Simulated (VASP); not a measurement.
# Na3PS4 (P1) in VASP: notebook

Na3PS4 is run at these levels: PBEsol; tasks: single point.

Program: VASP 6.6.1. These are calculated values, not measurements. Logs are shortened: lines on timing, memory, paths and dates and some standing lists are left out, and cuts for length are marked.

## Step 1: The cell of the first run

The typed cell holds 16 atoms: a = 6.947 Å, b = 6.947 Å, c = 6.947 Å, α = 90.00°, β = 90.00°, γ = 90.00°.

## Step 2: Single point, PBEsol

INCAR

```
SYSTEM = Na3PS4
ALGO = Normal
EDIFF = 1E-6
ENCUT = 520
GGA = PS
ISIF = 2
ISMEAR = -1
LASPH = .True.
LCHARG = .False.
LREAL = Auto
LWAVE = .False.
NBANDS = 64
NELM = 100
PREC = Accurate
SIGMA = 0.02
```

KPOINTS

```
k-points
0
Gamma
  4 4 4
  0 0 0
```

POSCAR

```
Na3PS4
1.0
    6.9466685600      0.0000000000      0.0000000000
    0.0000000000      6.9466685600      0.0000000000
    0.0000000000      0.0000000000      6.9466685600
Na P S
6 2 8
Direct
    0.4987646448      0.9282840288      0.0072115859
    0.9887304668      0.5943535578      0.4972562623
    0.0003931030      0.0947872037      0.4994606485
    0.5004063898      0.3965827858      0.0067145705
    0.0359996255      0.4879034833      0.9816826823
    0.4935070416      0.9929838073      0.5189661426
    0.0017559247      0.0001491892      0.9950536923
    0.4918330102      0.5063762849      0.5046469669
    0.8248135492      0.1722352025      0.1438919870
    0.3248427317      0.6587427999      0.7009840340
    0.3152089314      0.3239755684      0.3450707674
    0.8361042542      0.8422608933      0.8007429114
    0.2130811927      0.1468407169      0.8293110063
    0.6423137995      0.6940428973      0.3271879344
    0.1486158806      0.8244216808      0.1865891547
    0.6884484715      0.3348366773      0.6584141485
```

Potentials or basis: VASP PAW PBE potentials, release 64 (Na_pv, P, S).

Run with:

```console
cat potpaw_PBE.64/Na_pv/POTCAR potpaw_PBE.64/P/POTCAR potpaw_PBE.64/S/POTCAR > POTCAR
mpirun -np 1 vasp_std > vasp.out
```

OUTCAR:

```text
SYSTEM = Na3PS4
   EDIFF = 1E-6
   ENCUT = 520
   GGA = PS
   ISIF = 2
   ISMEAR = -1
   LASPH = .True.
   LREAL = Auto
   NELM = 100
   PREC = Accurate

 ion  position               nearest neighbor table
   1  0.499  0.928  0.007-  13 2.79
   2  0.989  0.594  0.497-  10 2.77  14 2.77
   3  0.000  0.095  0.499-  13 2.75
   4  0.500  0.397  0.007-  11 2.73  16 2.78
   5  0.036  0.488  0.982-
   6  0.494  0.993  0.519-  14 2.68
   7  0.002  0.000  0.995-   9 2.00  15 2.07  12 2.09  13 2.13
   8  0.492  0.506  0.505-  14 2.08  10 2.08  11 2.08  16 2.10
   9  0.825  0.172  0.144-   7 2.00
  10  0.325  0.659  0.701-   8 2.08   2 2.77
  11  0.315  0.324  0.345-   8 2.08   4 2.73
  12  0.836  0.842  0.801-   7 2.09
  13  0.213  0.147  0.829-   7 2.13   3 2.75   1 2.79
  14  0.642  0.694  0.327-   8 2.08   6 2.68   2 2.77
  15  0.149  0.824  0.187-   7 2.07
  16  0.688  0.335  0.658-   8 2.10   4 2.78

  LATTYP: Found a simple cubic cell.
 ALAT       =     6.9466685600

  Lattice vectors:

 A1 = (   6.9466685600,   0.0000000000,   0.0000000000)
 A2 = (   0.0000000000,   6.9466685600,   0.0000000000)
 A3 = (   0.0000000000,   0.0000000000,   6.9466685600)

Analysis of symmetry for initial positions (statically):
=====================================================================
 Subroutine PRICEL returns:
 Original cell was already a primitive cell.

 Routine SETGRP: Setting up the symmetry group for a
 simple cubic supercell.

 Subroutine GETGRP returns: Found  1 space group operations
 (whereof  1 operations were pure point group operations)
 out of a pool of 48 trial point group operations.

The static configuration has the point symmetry C_1 .

Analysis of symmetry for dynamics (positions and initial velocities):
=====================================================================
 Subroutine PRICEL returns:
 Original cell was already a primitive cell.

 Routine SETGRP: Setting up the symmetry group for a
 simple cubic supercell.

 Subroutine GETGRP returns: Found  1 space group operations
 (whereof  1 operations were pure point group operations)
 out of a pool of 48 trial point group operations.

The dynamic configuration has the point symmetry C_1 .

 Subroutine INISYM returns: Found  1 space group operations
 (whereof  1 operations are pure point group operations),
 and found     1 'primitive' translations

----------------------------------------------------------------------------------------

                                     Primitive cell

  volume of cell :     335.2199

  direct lattice vectors                    reciprocal lattice vectors
     6.946668560  0.000000000  0.000000000     0.143953896  0.000000000  0.000000000
     0.000000000  6.946668560  0.000000000     0.000000000  0.143953896  0.000000000
     0.000000000  0.000000000  6.946668560     0.000000000  0.000000000  0.143953896

  length of vectors
     6.946668560  6.946668560  6.946668560     0.143953896  0.143953896  0.143953896

  position of ions in fractional coordinates (direct lattice)
     0.498764645  0.928284029  0.007211586
     0.988730467  0.594353558  0.497256262
     0.000393103  0.094787204  0.499460648
     0.500406390  0.396582786  0.006714571
     0.035999625  0.487903483  0.981682682
     0.493507042  0.992983807  0.518966143
[... 8 lines left out ...]
     0.148615881  0.824421681  0.186589155
     0.688448472  0.334836677  0.658414149

  ion indices of the primitive-cell ions
   primitive index   ion index
                 1           1
                 2           2
                 3           3
                 4           4
                 5           5
                 6           6
[... 8 lines left out ...]
                15          15
                16          16

----------------------------------------------------------------------------------------

 KPOINTS: k-points

Automatic generation of k-mesh.
 Grid dimensions read from file:
 generate k-points for:    4    4    4

 Generating k-lattice:

  Cartesian coordinates                     Fractional coordinates (reciprocal lattice)
     0.035988474  0.000000000  0.000000000     0.250000000  0.000000000  0.000000000
     0.000000000  0.035988474  0.000000000     0.000000000  0.250000000  0.000000000
     0.000000000  0.000000000  0.035988474     0.000000000  0.000000000  0.250000000

  Length of vectors
     0.035988474  0.035988474  0.035988474

  Shift w.r.t. Gamma in fractional coordinates (k-lattice)
     0.000000000  0.000000000  0.000000000

 Subroutine IBZKPT returns following result:
 ===========================================

 Found     36 irreducible k-points:

 Following reciprocal coordinates:
            Coordinates               Weight
  0.000000  0.000000  0.000000      1.000000
  0.250000  0.000000  0.000000      2.000000
  0.000000  0.250000  0.000000      2.000000
  0.000000  0.000000  0.250000      2.000000
  0.500000  0.000000  0.000000      1.000000
  0.000000  0.500000  0.000000      1.000000
[... 16 lines left out ...]
  0.250000  0.250000  0.250000      2.000000
 -0.250000  0.250000  0.250000      2.000000
 [... further k-points ...]
   k-points           NKPTS =     36   k-points in BZ     NKDIM =     36   number of bands    NBANDS=     64
   number of dos      NEDOS =    301   number of ions     NIONS =     16
   total plane-waves  NPLWV = 157464
   dimension x,y,z NGX =    54 NGY =   54 NGZ =   54
   dimension x,y,z NGXF=   108 NGYF=  108 NGZF=  108
   ions per type =               6   2   8
   NGX,Y,Z   is equivalent  to a cutoff of  12.92, 12.92, 12.92 a.u.
   NGXF,Y,Z  is equivalent  to a cutoff of  25.85, 25.85, 25.85 a.u.
 SYSTEM =  Na3PS4
   PREC   = accura    normal or accurate (medium, high low for compatibility)
   ISTART =      0    job   : 0-new  1-cont  2-samecut
   ICHARG =      2    charge: 1-file 2-atom 10-const
   ISPIN  =      1    spin polarized calculation?
   LNONCOLLINEAR =      F non collinear calculations
   LSORBIT =      F    spin-orbit coupling
   LASPH  =      T    aspherical Exc in radial PAW
   ENCUT  =  520.0 eV  38.22 Ry    6.18 a.u.  12.92 12.92 12.92*2*pi/ulx,y,z
   NELM   =    100;   NELMIN=  2; NELMDL= -5     # of ELM steps
   EDIFF  = 0.1E-05   stopping-criterion for ELM
   LREAL  =      T    real-space projection
   EDIFFG = 0.1E-04   stopping-criterion for IOM
   NSW    =      0    number of steps for IOM
   IBRION =     -1    ionic relax: 0-MD 1-quasi-New 2-CG
   NFREE  =      0    steps in history (QN), initial steepest desc. (CG)
   ISIF   =      2    stress and relaxation
   ISYM   =      2    0-nonsym 1-usesym 2-fastsym
   POTIM  = 0.5000    time-step for ionic-motion
   TEBEG  =    0.0;   TEEND  =   0.0 temperature during run
   PSTRESS=    0.0 pullay stress
   NELECT =     100.0000    total number of electrons
   NUPDOWN=      -1.0000    fix difference up-down
   EMIN   =  10.00;   EMAX   =-10.00  energy-range for DOS
   EFERMI =   0.00;   METHOD = LEGACY
   ISMEAR =    -1;   SIGMA  =   0.02  broadening in eV -4-tet -1-fermi 0-gaus
   EFERMI_NEDOS =   21; number of points for ismear=-14 and -15
   IALGO  =     38    algorithm
   IMIX   =      4    mixing-type and parameters
     AMIX     =   0.40;   BMIX     =  1.00
     AMIX_MAG =   1.60;   BMIX_MAG =  1.00
  volume/ion in A,a.u.               =      20.95       141.39
  Fermi-wavevector in a.u.,A,eV,Ry     =   1.093868  2.067111 16.280013  1.196547
  Thomas-Fermi vector in A             =   2.230162
   LORBIT       =      0    0 simple, 1 ext, 2 COOP (PROOUT), +10 PAW based schemes
   GGA     = PS    functional components
   LHFCALC =     F    Hartree Fock is set to
   AEXX    =    0.0000 exact exchange contribution
   IVDW    =     0    specifies the selected vdW correction
   LEPSILON=     F    determine dielectric tensor
   LRPA    =     F    only Hartree local field effects (RPA)
 non-spin polarized calculation
  energy-cutoff  :      520.00
  volume of cell :      335.22
 maximum number of plane-waves:      9104
 NGX is ok and might be reduce to    54
   NGX = 25   NGY = 25   NGZ = 25

 number of electron     100.0000025 magnetization

 Free energy of the ion-electron system (eV)
  ---------------------------------------------------
  ext. energy  EPLUGINS =         0.00000000
  ---------------------------------------------------
  free energy    TOTEN  =       -69.12927773 eV

  energy without entropy =      -69.12927772  energy(sigma->0) =      -69.12927773

 E-fermi :   2.8714     XC(G=0):  -8.8613

 val. band max:        2.4742386369   @ k =   0.0000   0.0000   0.0000
 cond. band min:       4.4332095873   @ k =   0.0000   0.0000   0.0000
 fundamental gap:      1.9589709504
 Fermi energy:         2.8713741981

 k-point     1 :       0.0000    0.0000    0.0000
  band No.  band energies     occupation
      1     -20.4262      2.00000
      2     -20.4159      2.00000
      3     -20.3869      2.00000
      4     -20.3150      2.00000
      5     -20.2907      2.00000
      6     -20.2590      2.00000
[... 54 lines left out ...]
     61       8.0396      0.00000
     62       8.2410      0.00000

 k-point     2 :       0.2500    0.0000    0.0000
  band No.  band energies     occupation
      1     -20.4254      2.00000
      2     -20.4156      2.00000
      3     -20.3870      2.00000
      4     -20.3151      2.00000
      5     -20.2916      2.00000
      6     -20.2591      2.00000
[... 54 lines left out ...]
     61       8.0441      0.00000
     62       8.3514      0.00000

 k-point     3 :       0.0000    0.2500    0.0000
  band No.  band energies     occupation
      1     -20.4262      2.00000
      2     -20.4159      2.00000
      3     -20.3870      2.00000
      4     -20.3128      2.00000
      5     -20.2906      2.00000
      6     -20.2588      2.00000
[... 1354 lines left out ...]
     61       8.1056      0.00000
     62       8.1843      0.00000

 k-point    24 :      -0.2500    0.2500    0.2500
  band No.  band energies     occupation
      1     -20.4253      2.00000
      2     -20.4152      2.00000
      3     -20.3871      2.00000
      4     -20.3129      2.00000
      5     -20.2915      2.00000
      6     -20.2589      2.00000
[... 54 lines left out ...]
     61       8.0987      0.00000
     62       8.2320      0.00000

 [... further k-points ...]

 [bands above 62 left out]

------------------------ aborting loop because EDIFF is reached ----------------------------------------

  FORCE on cell =-STRESS in cart. coord.  units (eV):
  Direction    XX          YY          ZZ          XY          YZ          ZX
  --------------------------------------------------------------------------------------
  -------------------------------------------------------------------------------------
  Total       -1.7055307      0.5317599     -1.4897625     -1.5188522      0.9793633     -0.1912948
  in kB       -8.1515536      2.5415370     -7.1202934     -7.2593271      4.6808494     -0.9142901
  external PRESSURE =      -4.2434366 kB  Pullay stress =       0.0000000 kB

 VOLUME and BASIS-vectors are now :
 -----------------------------------------------------------------------------
  energy-cutoff  :      520.00
  volume of cell :      335.22
      direct lattice vectors                 reciprocal lattice vectors
     6.946668560  0.000000000  0.000000000     0.143953896  0.000000000  0.000000000
     0.000000000  6.946668560  0.000000000     0.000000000  0.143953896  0.000000000
     0.000000000  0.000000000  6.946668560     0.000000000  0.000000000  0.143953896

 POSITION                                       TOTAL-FORCE (eV/Angst)
 -----------------------------------------------------------------------------------
      3.46475      6.44848      0.05010         0.043236     -0.225358      0.048820
      6.86838      4.12878      3.45427        -0.016280     -0.068686     -0.047499
      0.00273      0.65846      3.46959        -0.076981     -0.109535     -0.052664
      3.47616      2.75493      0.04664         0.139913      0.290898     -0.117234
      0.25008      3.38930      6.81942        -0.130285      0.115923     -0.058700
      3.42823      6.89793      3.60509        -0.090671      0.221401      0.174803
[... 8 lines left out ...]
      1.03239      5.72698      1.29617        -0.124107      0.203659     -0.181230
      4.78242      2.32600      4.57378        -0.292248      0.346025     -0.419918
 -----------------------------------------------------------------------------------
    total drift:                                0.001670      0.000419     -0.003190

  FREE ENERGIE OF THE ION-ELECTRON SYSTEM (eV)
  ---------------------------------------------------
  free  energy   TOTEN  =       -69.1292777250 eV

  energy  without entropy=      -69.1292777250  energy(sigma->0) =      -69.12927773
```

Run time: 12 min. Hardware: 1 thread of AMD EPYC 9R45 (Zen 5), shared host; peak memory 0.66 GiB.

What came out:

```yaml
Free_energy: -69.1293 eV
Pressure: -0.4 GPa
Largest_force: 1.424 eV/Å
Band_gap_on_the_k_mesh: 1.96 eV
```

Forces on the atoms (eV/Å):
```
Na   0.043 -0.225  0.049
Na  -0.016 -0.069 -0.047
Na  -0.077 -0.110 -0.053
Na   0.140  0.291 -0.117
Na  -0.130  0.116 -0.059
Na  -0.091  0.221  0.175
P    0.729 -0.808 -0.918
P    0.153 -0.258  0.328
S   -0.374  0.641  0.423
S    0.419 -0.165 -0.290
S    0.133  0.351  0.101
S    0.335  0.083  0.349
S   -0.671  0.014  0.653
S   -0.177 -0.632  0.007
S   -0.124  0.204 -0.181
S   -0.292  0.346 -0.420
```

Stress tensor (GPa, compression positive):
```
-0.82 -0.73 -0.09
-0.73  0.25  0.47
-0.09  0.47 -0.71
```

Caveat: the atoms stand as in a frame of molecular dynamics; the PAW data sets were made with another functional, which shifts forces and pressure a little. A k mesh can miss the band edges.

## Step 3: Single point, PBEsol

INCAR

```
PREC     = Accurate       # precision mode
ENCUT    = 520            # plane-wave cutoff, eV
EDIFF    = 1E-6           # SCF threshold, eV
ISMEAR   = -1             # smearing method
SIGMA    = 0.02           # smearing width, eV
LREAL    = Auto         
LASPH    = True           # aspherical terms in the spheres
NELM     = 100            # most SCF steps
ALGO     = Normal         # electronic algorithm
ISIF     = 2              # what is computed and relaxed
LWAVE    = False          # write WAVECAR
LCHARG   = False          # write CHGCAR
GGA      = PS             # functional
NBANDS   = 64             # bands
```

KPOINTS

```
Automatic mesh
0
Gamma
  2 2 2
  0.5 0.5 0.5
```

POSCAR

```
Na3PS4
1.0
    6.9466685600      0.0000000000      0.0000000000
    0.0000000000      6.9466685600      0.0000000000
    0.0000000000      0.0000000000      6.9466685600
Na P S
6 2 8
Direct
    0.4924986662     -0.1108164285      0.0143963972
   -0.0013664104      0.5842835260      0.4856222765
   -0.0034367553      0.0781558808      0.5001505355
    0.5391500930      0.4273006513     -0.0022085407
    0.0270891001      0.5029613792     -0.0229494179
    0.4770727107      0.0077822915      0.5359040766
   -0.0016150188      0.0027502392     -0.0007236562
    0.4904738107      0.5017308613      0.5014020706
    0.8213837972      0.1702539843      0.1448626764
    0.3463808557      0.6631691091      0.6994565752
    0.3030939193      0.3391582569      0.3511211135
    0.8416997226      0.8300057719      0.8071362483
    0.2009183234      0.1562510131      0.8400079764
    0.6398983861      0.6802948722      0.3186274084
    0.1422943950      0.8253373470      0.1878219738
    0.6928596000      0.3386097925      0.6424833662
```

Potentials or basis: VASP PAW PBE potentials, release 64 (Na_pv, P, S).

Run with:

```console
cat potpaw_PBE.64/Na_pv/POTCAR potpaw_PBE.64/P/POTCAR potpaw_PBE.64/S/POTCAR > POTCAR
mpirun -np 1 vasp_std > vasp.out
```

Run time: 77 s. Hardware: 1 thread of AMD EPYC 9R45 (Zen 5), shared host; peak memory 0.37 GiB.

Results (log left out):

| Property | Result |
| --- | --- |
| Free energy | -69.1778 eV |
| Pressure | 0.9 GPa |
| Largest force | 1.749 eV/Å |
| Band gap on the k mesh | 2.99 eV |

Forces in eV/Å, atoms in the order of the input:
```
Na   0.066  0.322 -0.060
Na  -0.103  0.000  0.083
Na  -0.095 -0.032 -0.012
Na  -0.215 -0.113  0.075
Na   0.046 -0.074 -0.039
Na   0.119 -0.045 -0.079
P    0.696 -1.097 -1.171
P    0.633  0.318  0.096
S   -0.744  0.898  0.667
S   -0.380  0.082  0.223
S   -0.222 -0.405 -0.459
S    0.162  0.286  0.251
S   -0.213 -0.001  0.297
S    0.089  0.013 -0.049
S    0.117  0.101  0.120
S    0.044 -0.253  0.055
```

Stress tensor (GPa, compression positive):
```
 0.63 -0.78 -0.26
-0.78  1.41  0.30
-0.26  0.30  0.54
```

Levels at points of the mesh, in eV from the valence-band top:
```tsv
k point	band 46	band 47	band 48	band 49	band 50	band 51	band 52	band 53	band 54	band 55
(0.25, 0.25, 0.25)	-0.58	-0.48	-0.38	-0.29	-0.04	3.01	3.45	3.99	4.08	4.15
```

Caveat: the atoms stand as in a frame of molecular dynamics; the PAW data sets were made with another functional, which shifts forces and pressure a little; a shifted mesh leaves out Γ, where band edges can lie. A k mesh can miss the band edges.

(Continued in part 2 of 2.)
